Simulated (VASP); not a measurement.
# Vibrations of TlInTe2: a test of the settings, part 3 of 3

Aim: test the modes of TlInTe2 against the numerical settings. The starting structure is a measured crystal structure from the Crystallography Open Database.

VASP 6.6.1.

Results so far: reference B2g (2) 187.4 cm⁻¹; a 2×2×2 mesh B2g (2) 189.5 cm⁻¹.

## Step 4: Modes with a cutoff of 240 eV

Level of this step: LDA; plane waves and PAW (Tl_d, Te, In_d) (VASP).

Against step 2 the input has ENCUT = 240.

Contents of INCAR:

```
SYSTEM = TlInTe2
PREC = Accurate
ENCUT = 240
EDIFF = 1E-08
NELM = 100
ISMEAR = 0
SIGMA = 0.03
LREAL = .FALSE.
ALGO = Normal
GGA = CA
NBANDS = 47
LORBIT = 11
LWAVE = .FALSE.
LCHARG = .FALSE.
KPAR = 8
IBRION = 6
NFREE = 2
POTIM = 0.015
NSW = 1
ISIF = 2
```

Contents of POSCAR:

```
TlInTe2
1.0
   -4.1488824665      4.1488824665      3.5237705188
    4.1488824665     -4.1488824665      3.5237705188
    4.1488824665      4.1488824665     -3.5237705188
Tl Te In
2 4 2
Direct
    0.7500000000      0.7500000000      0.0000000000
    0.2500000000      0.2500000000      0.0000000000
    0.8138929757      0.6861070243      0.5000000000
    0.3138929757      0.8138929757      0.1277859516
    0.1861070243      0.3138929757      0.5000000000
    0.6861070243      0.1861070243      0.8722140484
    0.2500000000      0.7500000000      0.5000000000
    0.7500000000      0.2500000000      0.5000000000
```

Contents of KPOINTS:

```
Automatic mesh
0
Gamma
4 4 4
0 0 0
```

The projector-augmented-wave data sets are Tl_d, Te and In_d (LDA family, release 64).

Run with:

```sh
> mpirun -np 8 vasp_std
```

What it wrote:

```text
[banner, memory and clock lines left out]
running    8 mpi-ranks, on    1 nodes
[...]
[... a notice as in an earlier step ...]

 LDA part: xc-table for (Slater(with rela. corr.)+CA(PZ))
 , standard interpolation
 POSCAR, INCAR and KPOINTS ok, starting setup
[...]
entering main loop
       N       E                     dE             d eps       ncg     rms          rms(c)
DAV:   1     0.416207141912E+03    0.41621E+03   -0.22539E+04  1230   0.890E+02
DAV:   2     0.760307821585E+01   -0.40860E+03   -0.39437E+03  1306   0.270E+02
DAV:   3    -0.291629726349E+02   -0.36766E+02   -0.36170E+02  1495   0.919E+01
DAV:   4    -0.304479881567E+02   -0.12850E+01   -0.12829E+01  1509   0.174E+01
[...]
DAV:  13    -0.300084861062E+02   -0.66217E-07   -0.24779E-06  1521   0.544E-03    0.655E-03
DAV:  14    -0.300084860080E+02    0.98179E-07   -0.33583E-07  1744   0.342E-03    0.319E-03
DAV:  15    -0.300084860046E+02    0.34361E-08   -0.86924E-08  1396   0.132E-03
   1 F= -.30008486E+02 E0= -.30008486E+02  d E =-.125418E-11
[... from here on, the cycles between the ionic steps are left out ...]
   2 F= -.30008367E+02 E0= -.30008367E+02  d E =-.121993E-11
   3 F= -.30008367E+02 E0= -.30008367E+02  d E =-.108930E-11
   4 F= -.30008371E+02 E0= -.30008371E+02  d E =-.823729E-12
   5 F= -.30008371E+02 E0= -.30008371E+02  d E =-.639442E-12
   6 F= -.30007988E+02 E0= -.30007988E+02  d E =-.142328E-12
   7 F= -.30007963E+02 E0= -.30007963E+02  d E =-.250587E-11
   8 F= -.30007986E+02 E0= -.30007986E+02  d E =-.598561E-13
   9 F= -.30007986E+02 E0= -.30007986E+02  d E =-.305491E-12
  10 F= -.30007880E+02 E0= -.30007880E+02  d E =-.634370E-13
  11 F= -.30007880E+02 E0= -.30007880E+02  d E =-.967191E-13
  12 F= -.30007607E+02 E0= -.30007607E+02  d E =-.172059E-12
  13 F= -.30007607E+02 E0= -.30007607E+02  d E =-.174684E-12
 Finite differences progress:
  Degree of freedom:   6/  6
  Displacement:        2/  2
  Total:              12/ 12
```

Run time: 2 min. Hardware: 8 MPI ranks of Intel Xeon Platinum 8124M at 3.00GHz (Skylake/Cascade Lake), shared host; peak memory 2.7 GiB.

OUTCAR, selected parts (step 4):

```text
  Total       -0.7987997     -0.7987997     -0.8010895     -0.1269914      0.0000000      0.0000000
  in kB       -5.2749528     -5.2749528     -5.2900740     -0.8386000      0.0000000      0.0000000
  external PRESSURE =      -5.2799932 kB  Pullay stress =       0.0000000 kB

 POSITION                                       TOTAL-FORCE (eV/Angst)
 -----------------------------------------------------------------------------------
      0.00000      0.00000      5.28566         0.000000     -0.000000     -0.000409
      0.00000      0.00000      1.76189         0.000000     -0.000000     -0.000409
      1.54427      2.60461      3.52377         0.024191     -0.024191     -0.021847
      2.60461     -1.54427      3.52377         0.021488      0.021488     -0.021171
      2.60461      1.54427      0.00000        -0.024191      0.024191     -0.021847
      1.54427      5.69315      0.00000        -0.021488     -0.021488     -0.021171
      4.14888      0.00000      1.74689         0.000000      0.000000      0.119776
      0.00000      4.14888      1.76189         0.000000      0.000000     -0.032921
 -----------------------------------------------------------------------------------
    total drift:                               -0.000000     -0.000000      0.000883

  FREE ENERGIE OF THE ION-ELECTRON SYSTEM (eV)
  ---------------------------------------------------
  free  energy   TOTEN  =       -30.0076072625 eV

  energy  without entropy=      -30.0076072625  energy(sigma->0) =      -30.00760726

[... 1 part as in an earlier step ...]

[... 2 further parts left out ...]
[key lines of the parts left out:]
E-fermi :   6.4264
```

With a cutoff of 240 eV the compared modes are at the top B2g (2) 187.6, Eu (2) 160.4 cm⁻¹, at the bottom A2u (1) 24.8, A2g 6.8 cm⁻¹, with 8 more of the listed ones between; the largest shift among the levels compared is +4.9 cm⁻¹, in A2g, from the reference.

## Step 5: Modes with a 6×6×6 mesh

Against step 2 the input has a 6×6×6 mesh.

INCAR: that of step 4 with these lines changed.

```diff
@@ -2,3 +2,3 @@
 PREC = Accurate
-ENCUT = 240
+ENCUT = 450
 EDIFF = 1E-08
```

POSCAR is that of step 4.

Contents of KPOINTS:

```
Automatic mesh
0
Gamma
6 6 6
0 0 0
```

Run with:

```sh
> mpirun -np 8 vasp_std
```

What it wrote:

```text
[... set-up lines as in an earlier step ...]
 entering main loop
       N       E                     dE             d eps       ncg     rms          rms(c)
DAV:   1     0.596410777158E+03    0.59641E+03   -0.31178E+04  2820   0.145E+03
DAV:   2     0.420407430768E+02   -0.55437E+03   -0.53522E+03  2883   0.372E+02
DAV:   3    -0.267668568810E+02   -0.68808E+02   -0.66279E+02  3442   0.137E+02
DAV:   4    -0.303356983602E+02   -0.35688E+01   -0.35512E+01  3371   0.296E+01
[...]
DAV:  13    -0.300235897492E+02   -0.14871E-06   -0.33509E-06  3476   0.690E-03    0.497E-03
DAV:  14    -0.300235897139E+02    0.35330E-07   -0.32226E-07  4007   0.326E-03    0.326E-03
DAV:  15    -0.300235897154E+02   -0.15334E-08   -0.23231E-08  2624   0.652E-04
   1 F= -.30023590E+02 E0= -.30023588E+02  d E =-.344547E-05
[... from here on, the cycles between the ionic steps are left out ...]
   2 F= -.30023477E+02 E0= -.30023475E+02  d E =-.346131E-05
   3 F= -.30023477E+02 E0= -.30023475E+02  d E =-.346151E-05
   4 F= -.30023469E+02 E0= -.30023468E+02  d E =-.327443E-05
   5 F= -.30023469E+02 E0= -.30023468E+02  d E =-.327556E-05
   6 F= -.30023113E+02 E0= -.30023110E+02  d E =-.628430E-05
   7 F= -.30023047E+02 E0= -.30023046E+02  d E =-.202368E-05
   8 F= -.30023094E+02 E0= -.30023092E+02  d E =-.344385E-05
   9 F= -.30023094E+02 E0= -.30023092E+02  d E =-.344391E-05
  10 F= -.30022993E+02 E0= -.30022992E+02  d E =-.344101E-05
  11 F= -.30022993E+02 E0= -.30022992E+02  d E =-.344141E-05
  12 F= -.30022713E+02 E0= -.30022711E+02  d E =-.348442E-05
  13 F= -.30022713E+02 E0= -.30022711E+02  d E =-.348494E-05
 Finite differences progress:
  Degree of freedom:   6/  6
  Displacement:        2/  2
  Total:              12/ 12
```

It took 14 min on 8 MPI ranks; peak memory 7.8 GiB.

From OUTCAR (step 5):

```text
  Total       -0.0315188     -0.0315188      0.0117921     -0.1269830      0.0000000      0.0000000
  in kB       -0.2081373     -0.2081373      0.0778703     -0.8385447      0.0000000      0.0000000
  external PRESSURE =      -0.1128014 kB  Pullay stress =       0.0000000 kB

 POSITION                                       TOTAL-FORCE (eV/Angst)
 -----------------------------------------------------------------------------------
      0.00000      0.00000      5.28566        -0.000000      0.000000     -0.000369
      0.00000      0.00000      1.76189        -0.000000      0.000000     -0.000369
      1.54427      2.60461      3.52377         0.025490     -0.025490     -0.021818
      2.60461     -1.54427      3.52377         0.020104      0.020104     -0.021144
      2.60461      1.54427      0.00000        -0.025490      0.025490     -0.021818
      1.54427      5.69315      0.00000        -0.020104     -0.020104     -0.021144
      4.14888      0.00000      1.74689         0.000000      0.000000      0.119347
      0.00000      4.14888      1.76189        -0.000000      0.000000     -0.032683
 -----------------------------------------------------------------------------------
    total drift:                               -0.000001     -0.000001      0.001120

  FREE ENERGIE OF THE ION-ELECTRON SYSTEM (eV)
  ---------------------------------------------------
  free  energy   TOTEN  =       -30.0227131199 eV

  energy  without entropy=      -30.0227096350  energy(sigma->0) =      -30.02271138

[... 1 part as in an earlier step ...]

[... 2 further parts left out ...]
[key lines of the parts left out:]
E-fermi :   6.3217
```

With a 6×6×6 mesh the compared modes are at the top B2g (2) 187.2, Eu (2) 159.8 cm⁻¹, at the bottom A2u (1) 24.0, A2g 20.0 cm⁻¹, with 8 more of the listed ones between; the largest shift among the levels compared is +18.1 cm⁻¹, in A2g, from the reference.

## Step 6: The runs compared

| run | B2g (2) | Eu (2) | A2u (2) | Eg (3) | Eu (1) | Eg (1) | A2u (1) | A2g | imaginary modes, each partner counted | core minutes |
| --- | --- | --- | --- | --- | --- | --- | --- | --- | --- | --- |
| reference | 187.4 | 160.0 | 140.8 | 138.7 | 39.7 | 32.4 | 23.6 | 1.9 | 0 | 38.1 |
| a 2×2×2 mesh | 189.5 | 162.3 | 143.0 | 132.0 | 40.7 | 30.6 | 12.7 | -69.7 | 1 | 13.3 |
| a cutoff of 240 eV | 187.6 | 160.4 | 140.8 | 139.2 | 40.6 | 33.4 | 24.8 | 6.8 | 0 | 16.1 |
| a 6×6×6 mesh | 187.2 | 159.8 | 140.7 | 138.2 | 39.4 | 32.4 | 24.0 | 20.0 | 0 | 110.0 |

Modes are in cm⁻¹, degenerate ones as one, matched between runs by symmetry and order. A number in brackets counts the listed modes of one symmetry from the lowest. The symmetry labels come from an automatic analysis and can be wrong where levels nearly coincide. Levels within 1 cm⁻¹ of another in the first run are left out, since their labels are uncertain. Between the highest four and the lowest four, 4 more are left out. Core minutes are wall time times ranks of the run shown, on a shared host.

## Step 7: What came out

- B2g (2), reference: 187.4 cm⁻¹
- A2g, reference: 1.9 cm⁻¹
- B2g (2), a 2×2×2 mesh: 189.5 cm⁻¹
- A2g, a 2×2×2 mesh: -69.7 cm⁻¹
- B2g (2), a cutoff of 240 eV: 187.6 cm⁻¹
- A2g, a cutoff of 240 eV: 6.8 cm⁻¹
- B2g (2), a 6×6×6 mesh: 187.2 cm⁻¹
- A2g, a 6×6×6 mesh: 20.0 cm⁻¹

What this shows: The largest change comes with a 2×2×2 mesh: A2g turns imaginary. On finer settings the modes change by up to +18.1 cm⁻¹ in A2g with a 6×6×6 mesh. So the reference isn't converged for A2g. Imaginary modes appear with a 2×2×2 mesh but not with reference, a cutoff of 240 eV and a 6×6×6 mesh, so they hang on the settings and say nothing certain on the cell. Other changes move the modes by more: A2g turns imaginary with a 2×2×2 mesh. The frequencies are harmonic, and the splitting of polar modes by their long-range field is left out. Further runs on this material are not shown.

[Lines on the potential files, build, host, timing and source positions are cut from VASP's logs without a mark.]

[Logs are printed without paths, hosts, clocks, repeated set-up lines and the standing remarks that a program may print on its own settings, such as how far it seeks lower states.]

[Hosts, paths, dates, database ids (printed as entryN), source tags and the programs' standing remarks are cut or masked in the printed files.]
